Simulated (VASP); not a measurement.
# What goes wrong when the gap of FeS2 (Marcasite) is computed with a bad input, part 2 of 2

Some runs for the gap of FeS2 (Marcasite) get a fault in the input on purpose. Which of them show, and how? The starting structure is a measured crystal structure from the Crystallography Open Database. Cell and atoms stay as given unless a step says otherwise.

VASP 6.6.1.

Results so far: reference 0.676 eV; a k mesh far too coarse and no band path 0.736 eV.

**4. Bands with one electron missing**

Level of this step: LDA, spin-polarised from an antiferromagnetic start; plane waves and PAW (Fe, S) (VASP).

A slip made on purpose: one electron missing. Against step 2 the input has NELECT = 39 (also changed: NELM).

Input file INCAR:

```
SYSTEM = FeS2
PREC = Accurate
ENCUT = 350
EDIFF = 1E-06
NELM = 60
ISMEAR = 0
SIGMA = 0.03
LREAL = .FALSE.
ALGO = Normal
GGA = CA
NBANDS = 39
ISPIN = 2
MAGMOM = 3 -3 0 0 0 0
LMAXMIX = 4
LORBIT = 11
LWAVE = .FALSE.
LCHARG = .FALSE.
KPAR = 4
NELECT = 39
```

Input file POSCAR:

```
FeS2
1.0
    4.4446000000      0.0000000000      0.0000000000
    0.0000000000      5.4246000000      0.0000000000
    0.0000000000      0.0000000000      3.3864000000
Fe S
2 4
Direct
    0.5000000000      0.5000000000      0.5000000000
    0.0000000000      0.0000000000      0.0000000000
    0.2996000000      0.8787000000      0.5000000000
    0.7004000000      0.1213000000      0.5000000000
    0.7996000000      0.6213000000      0.0000000000
    0.2004000000      0.3787000000      0.0000000000
```

Input file KPOINTS:

```
Automatic mesh
0
Gamma
6 4 6
0 0 0
```

Input file KPOINTS_OPT:

```
Line mode
8
Line-mode
Reciprocal
  0.00000000   0.00000000   0.00000000 GAMMA
  0.00000000   0.00000000   0.50000000 X

  0.00000000   0.00000000   0.50000000 X
  0.50000000   0.00000000   0.50000000 S

  0.50000000   0.00000000   0.50000000 S
  0.50000000   0.00000000   0.00000000 Y

  0.50000000   0.00000000   0.00000000 Y
  0.00000000   0.00000000   0.00000000 GAMMA

  0.00000000   0.00000000   0.00000000 GAMMA
  0.00000000   0.50000000   0.00000000 Z

  0.00000000   0.50000000   0.00000000 Z
  0.00000000   0.50000000   0.50000000 U

  0.00000000   0.50000000   0.50000000 U
  0.50000000   0.50000000   0.50000000 R

  0.50000000   0.50000000   0.50000000 R
  0.50000000   0.50000000   0.00000000 T

  0.50000000   0.50000000   0.00000000 T
  0.00000000   0.50000000   0.00000000 Z

  0.50000000   0.00000000   0.00000000 Y
  0.50000000   0.50000000   0.00000000 T

  0.00000000   0.50000000   0.50000000 U
  0.00000000   0.00000000   0.50000000 X

  0.50000000   0.00000000   0.50000000 S
  0.50000000   0.50000000   0.50000000 R
```

The projector-augmented-wave data sets are Fe and S (LDA family, release 64).

The run is started by

```
$ mpirun -np 4 vasp_std
```

The log of the run:

```text
[... set-up lines as in an earlier step ...]
 entering main loop
       N       E                     dE             d eps       ncg     rms          rms(c)
DAV:   1     0.242002988168E+03    0.24200E+03   -0.12213E+04  7608   0.752E+02
DAV:   2    -0.269791676751E+02   -0.26898E+03   -0.24579E+03  8013   0.222E+02
DAV:   3    -0.523907594643E+02   -0.25412E+02   -0.24246E+02  9145   0.773E+01
DAV:   4    -0.533008948545E+02   -0.91014E+00   -0.90413E+00  9438   0.159E+01
DAV:   5    -0.533370801644E+02   -0.36185E-01   -0.36173E-01 10088   0.308E+00BRMIX: very serious problems
 the old and the new charge density differ
 old charge density:    40.00000 new   39.00000
BRMIX: very serious problems
 the old and the new charge density differ
 old charge density:    40.00000 new   39.00000
BRMIX: very serious problems
 the old and the new charge density differ
 old charge density:    40.00000 new   39.00000
BRMIX: very serious problems
 the old and the new charge density differ
 old charge density:    40.00000 new   39.00000
    0.313E+01
[...]
DAV:  15    -0.491657329200E+02    0.12902E-05   -0.10625E-05  9869   0.231E-02    0.315E-02
DAV:  16    -0.491657327234E+02    0.19659E-06   -0.14826E-06  6690   0.863E-03
   1 F= -.49165733E+02 E0= -.49164536E+02  d E =-.239260E-02  mag=    -0.0000
 Start KPOINTS_OPT (optional k-point list driver)
k-point batch [1-48\96]
       N       E                     dE             ncg
DAV:   1     0.173034521889E+05   -0.12490E+05     7592
DAV:   2     0.485631900410E+04   -0.12447E+05     8027
DAV:   3     0.371704648041E+04   -0.11393E+04     9005
DAV:   4     0.367991346695E+04   -0.37133E+02     9293
[...]
DAV:   8     0.367863847570E+04   -0.11423E-03     8803
DAV:   9     0.367863846896E+04   -0.67406E-05     6626
DAV:  10     0.367863846834E+04   -0.61494E-06     5759
k-point batch [49-96\96]
       N       E                     dE             ncg
DAV:   1     0.172215250220E+05   -0.28164E+05     7632
DAV:   2     0.489462490394E+04   -0.12327E+05     8013
DAV:   3     0.375666877788E+04   -0.11380E+04     8911
DAV:   4     0.371947787869E+04   -0.37191E+02     9183
[...]
DAV:   8     0.371820083026E+04   -0.13958E-03     8595
DAV:   9     0.371820082177E+04   -0.84818E-05     6637
DAV:  10     0.371820082107E+04   -0.70403E-06     5701
```

The job ended after 3.6 min (4 MPI ranks of AMD EPYC 7R43, shared host; peak memory 1.2 GiB).

From OUTCAR (step 4):

```text
  Total      -17.3818352    -18.4668796    -20.1181187      0.0000000      0.0000000      0.0000000
  in kB     -341.0888741   -362.3810200   -394.7837722      0.0000000      0.0000000      0.0000000
  external PRESSURE =    -366.0845554 kB  Pullay stress =       0.0000000 kB

 POSITION                                       TOTAL-FORCE (eV/Angst)
 -----------------------------------------------------------------------------------
      2.22230      2.71230      1.69320         0.000000     -0.000000      0.000000
      0.00000      0.00000      0.00000         0.000000     -0.000000      0.000000
      1.33160      4.76660      1.69320         0.090342     -0.381287      0.000000
      3.11300      0.65800      1.69320        -0.090342      0.381287      0.000000
      3.55390      3.37030      0.00000         0.090342      0.381287      0.000000
      0.89070      2.05430      0.00000        -0.090342     -0.381287      0.000000
 -----------------------------------------------------------------------------------
    total drift:                                0.000000      0.000000      0.000000

  FREE ENERGIE OF THE ION-ELECTRON SYSTEM (eV)
  ---------------------------------------------------
  free  energy   TOTEN  =       -49.1657327234 eV

  energy  without entropy=      -49.1633401223  energy(sigma->0) =      -49.16453642

 magnetization (x)
# of ion       s       p       d       tot
------------------------------------------
    1        0.002   0.009   0.413   0.423
    2       -0.002  -0.009  -0.413  -0.423
    3        0.000  -0.010   0.000  -0.010
    4        0.000  -0.010   0.000  -0.010
    5       -0.000   0.010   0.000   0.010
    6       -0.000   0.010   0.000   0.010
--------------------------------------------------
tot          0.000   0.000   0.000   0.000

[... 2 parts as in an earlier step ...]

[... 1 further part left out ...]
[key lines of the parts left out:]
E-fermi :   7.1380
```

With one electron missing there is no gap to read, since by its occupations the run counts as a metal (its levels may still leave one).

**5. Bands with a wide metal-type smearing**

A slip made on purpose: a wide metal-type smearing. Against step 2 the input has ISMEAR = 1 and SIGMA = 1 (also changed: NELM).

INCAR: that of step 4 with these lines changed.

```diff
@@ -5,4 +5,4 @@
 NELM = 60
-ISMEAR = 0
-SIGMA = 0.03
+ISMEAR = 1
+SIGMA = 1
 LREAL = .FALSE.
@@ -18,2 +18 @@
 KPAR = 4
-NELECT = 39
```

POSCAR is that of step 4.

KPOINTS is that of step 4.

KPOINTS_OPT is that of step 4.

The run is started by

```
$ mpirun -np 4 vasp_std
```

The log of the run:

```text
[... set-up lines as in an earlier step ...]
 entering main loop
       N       E                     dE             d eps       ncg     rms          rms(c)
DAV:   1     0.261593628870E+03    0.26159E+03   -0.12837E+04  7608   0.789E+02
DAV:   2    -0.167446760053E+02   -0.27834E+03   -0.25486E+03  8013   0.229E+02
DAV:   3    -0.429355089138E+02   -0.26191E+02   -0.25035E+02  9145   0.796E+01
DAV:   4    -0.438857928353E+02   -0.95028E+00   -0.94346E+00  9438   0.163E+01
[...]
DAV:  13    -0.414869102453E+02    0.18288E-04   -0.54583E-05 10783   0.466E-02    0.875E-02
DAV:  14    -0.414869003327E+02    0.99126E-05   -0.22427E-05 11838   0.539E-02    0.237E-02
DAV:  15    -0.414868998732E+02    0.45951E-06   -0.34789E-06  7825   0.120E-02
   1 F= -.41486900E+02 E0= -.41720982E+02  d E =0.702247E+00  mag=    -0.0000
 Start KPOINTS_OPT (optional k-point list driver)
k-point batch [1-48\96]
       N       E                     dE             ncg
DAV:   1     0.188067769629E+05   -0.12135E+05     7584
DAV:   2     0.564663884158E+04   -0.13160E+05     8027
DAV:   3     0.444237072878E+04   -0.12043E+04     9017
DAV:   4     0.440249040098E+04   -0.39880E+02     9322
[...]
DAV:   8     0.440106647390E+04   -0.13480E-03     8740
DAV:   9     0.440106646655E+04   -0.73579E-05     6721
DAV:  10     0.440106646599E+04   -0.55696E-06     5759
k-point batch [49-96\96]
       N       E                     dE             ncg
DAV:   1     0.187119042802E+05   -0.28478E+05     7624
DAV:   2     0.566838145669E+04   -0.13044E+05     8006
DAV:   3     0.446547080248E+04   -0.12029E+04     8978
DAV:   4     0.442598845383E+04   -0.39482E+02     9218
[...]
DAV:   8     0.442457018679E+04   -0.14604E-03     8673
DAV:   9     0.442457017802E+04   -0.87707E-05     6566
DAV:  10     0.442457017729E+04   -0.72535E-06     5729
```

Run time: 3.8 min. Hardware: 4 MPI ranks; peak memory 1.2 GiB.

From OUTCAR (step 5):

```text
  Total       -5.5437913     -6.4788236     -6.6828213      0.0000000      0.0000000      0.0000000
  in kB     -108.7874501   -127.1358643   -131.1389715      0.0000000      0.0000000      0.0000000
  external PRESSURE =    -122.3540953 kB  Pullay stress =       0.0000000 kB

 POSITION                                       TOTAL-FORCE (eV/Angst)
 -----------------------------------------------------------------------------------
      2.22230      2.71230      1.69320        -0.000000     -0.000000      0.000000
      0.00000      0.00000      0.00000        -0.000000     -0.000000      0.000000
      1.33160      4.76660      1.69320        -0.416311     -0.346807      0.000000
      3.11300      0.65800      1.69320         0.416311      0.346807     -0.000000
      3.55390      3.37030      0.00000        -0.416311      0.346807      0.000000
      0.89070      2.05430      0.00000         0.416311     -0.346807     -0.000000
 -----------------------------------------------------------------------------------
    total drift:                                0.000000      0.000000      0.000000

  FREE ENERGIE OF THE ION-ELECTRON SYSTEM (eV)
  ---------------------------------------------------
  free  energy   TOTEN  =       -41.4868998732 eV

  energy  without entropy=      -42.1891469521  energy(sigma->0) =      -41.72098223

 magnetization (x)
# of ion       s       p       d       tot
------------------------------------------
    1        0.000   0.000   0.001   0.001
    2       -0.000  -0.000  -0.001  -0.001
    3       -0.000   0.000   0.000   0.000
    4       -0.000   0.000   0.000   0.000
    5        0.000  -0.000   0.000  -0.000
    6        0.000  -0.000   0.000  -0.000
--------------------------------------------------
tot          0.000   0.000   0.000   0.000

[... 2 parts as in an earlier step ...]

[... 1 further part left out ...]
[key lines of the parts left out:]
E-fermi :   8.0579
```

With a wide metal-type smearing the gap is 0.681 eV, +0.006 eV from the reference.

**6. Bands with spin polarisation switched off**

A slip made on purpose: spin polarisation switched off. Against step 2 the input has no ISPIN and no MAGMOM (also changed: NBANDS and LMAXMIX).

Input file INCAR:

```
SYSTEM = FeS2
PREC = Accurate
ENCUT = 350
EDIFF = 1E-06
NELM = 100
ISMEAR = 0
SIGMA = 0.03
LREAL = .FALSE.
ALGO = Normal
GGA = CA
NBANDS = 36
LORBIT = 11
LWAVE = .FALSE.
LCHARG = .FALSE.
KPAR = 4
```

POSCAR is that of step 5.

KPOINTS is that of step 5.

KPOINTS_OPT is that of step 5.

The run is started by

```
$ mpirun -np 4 vasp_std
```

The log of the run:

```text
[... set-up lines as in an earlier step ...]
 entering main loop
       N       E                     dE             d eps       ncg     rms          rms(c)
DAV:   1     0.261782712950E+03    0.26178E+03   -0.12956E+04  3472   0.850E+02
DAV:   2    -0.174900401957E+02   -0.27927E+03   -0.25838E+03  3600   0.244E+02
DAV:   3    -0.440020099510E+02   -0.26512E+02   -0.25216E+02  4292   0.846E+01
DAV:   4    -0.450846410909E+02   -0.10826E+01   -0.10737E+01  4448   0.183E+01
[...]
DAV:  12    -0.418137281047E+02    0.14926E-03   -0.25483E-04  5548   0.187E-01    0.946E-02
DAV:  13    -0.418137105258E+02    0.17579E-04   -0.72538E-05  5228   0.474E-02    0.379E-02
DAV:  14    -0.418137107233E+02   -0.19751E-06   -0.30218E-06  3396   0.118E-02
   1 F= -.41813711E+02 E0= -.41813711E+02  d E =-.272927E-13
 Start KPOINTS_OPT (optional k-point list driver)
k-point batch [1-48\96]
       N       E                     dE             ncg
DAV:   1     0.191121287346E+05   -0.12256E+05     3496
DAV:   2     0.570582872040E+04   -0.13406E+05     3652
DAV:   3     0.444940042561E+04   -0.12564E+04     4288
DAV:   4     0.440324181209E+04   -0.46159E+02     4352
[...]
DAV:   8     0.440152199116E+04   -0.13993E-03     4108
DAV:   9     0.440152198213E+04   -0.90317E-05     3252
DAV:  10     0.440152198162E+04   -0.51513E-06     2452
k-point batch [49-96\96]
       N       E                     dE             ncg
DAV:   1     0.189080809966E+05   -0.28560E+05     3472
DAV:   2     0.570588758789E+04   -0.13202E+05     3672
DAV:   3     0.447354126133E+04   -0.12323E+04     4164
DAV:   4     0.442753983069E+04   -0.46001E+02     4260
[...]
DAV:   8     0.442577212435E+04   -0.12341E-03     3976
DAV:   9     0.442577211626E+04   -0.80861E-05     3136
DAV:  10     0.442577211582E+04   -0.43657E-06     2508
```

It took 98 s on 4 MPI ranks; peak memory 0.74 GiB; 6.4 min of CPU time.

From OUTCAR (step 6):

```text
  Total       -5.3868751     -5.9070882     -5.7771217      0.0000000      0.0000000      0.0000000
  in kB     -105.7082382   -115.9165329   -113.3661611      0.0000000      0.0000000      0.0000000
  external PRESSURE =    -111.6636441 kB  Pullay stress =       0.0000000 kB

 POSITION                                       TOTAL-FORCE (eV/Angst)
 -----------------------------------------------------------------------------------
      2.22230      2.71230      1.69320         0.000000      0.000000      0.000000
      0.00000      0.00000      0.00000         0.000000      0.000000      0.000000
      1.33160      4.76660      1.69320        -0.462973     -0.272752      0.000000
      3.11300      0.65800      1.69320         0.462973      0.272752     -0.000000
      3.55390      3.37030      0.00000        -0.462973      0.272752      0.000000
      0.89070      2.05430      0.00000         0.462973     -0.272752     -0.000000
 -----------------------------------------------------------------------------------
    total drift:                                0.000000      0.000000      0.000000

  FREE ENERGIE OF THE ION-ELECTRON SYSTEM (eV)
  ---------------------------------------------------
  free  energy   TOTEN  =       -41.8137107233 eV

  energy  without entropy=      -41.8137107233  energy(sigma->0) =      -41.81371072

[... 1 part as in an earlier step ...]

[... 2 further parts left out ...]
[key lines of the parts left out:]
E-fermi :   7.7508
```

With spin polarisation switched off the gap is 0.675 eV, +0.000 eV from the reference.

**7. Comparison**

```csv
run,gap (eV),change (eV),core minutes
reference,0.676,-,12.5
a k mesh far too coarse and no band path,0.736,0.061,0.293
one electron missing,none,-,14.3
a wide metal-type smearing,0.681,0.006,15.3
spin polarisation switched off,0.675,0.0,6.53
```

Core minutes are wall time times ranks of the run shown, on a shared host.

**8. Summary of results**

```
reference gap                                     : 0.676 eV
gap with a k mesh far too coarse and no band path : 0.736 eV
gap with one electron missing                     : none to read from the occupations
gap with a wide metal-type smearing               : 0.681 eV
gap with spin polarisation switched off           : 0.675 eV
```

In words: Finished, but with signs in the output that stand out against the reference: a k mesh far too coarse and no band path, with the gap changed by +0.06 eV (signs: a stress of up to 29.2 GPa and forces of up to 4.11 eV/Å); one electron missing, with no gap to read, since by its occupations the run counts as a metal (its levels may still leave one) (signs: a warning on the charge density, a largest site moment of 0.42 μB against 0.00 μB and a stress of up to 39.5 GPa); a wide metal-type smearing, with the gap changed by +0.01 eV (signs: a stress that differs by up to 1.7 GPa and a large entropy term in the energy). Little came of spin polarisation switched off in this material. The reference holds hardly any moment itself, so leaving spin out changes little against it; other magnetic starts weren't tried. Further runs on this material are not shown.

[Lines on the potential files, build, host, timing and source positions are cut from VASP's logs without a mark.]

[Logs are printed without paths, hosts, clocks, repeated set-up lines and the standing remarks that a program may print on its own settings, such as how far it seeks lower states.]

[Hosts, paths, dates, database ids (printed as entryN), source tags and the programs' standing remarks are cut or masked in the printed files.]
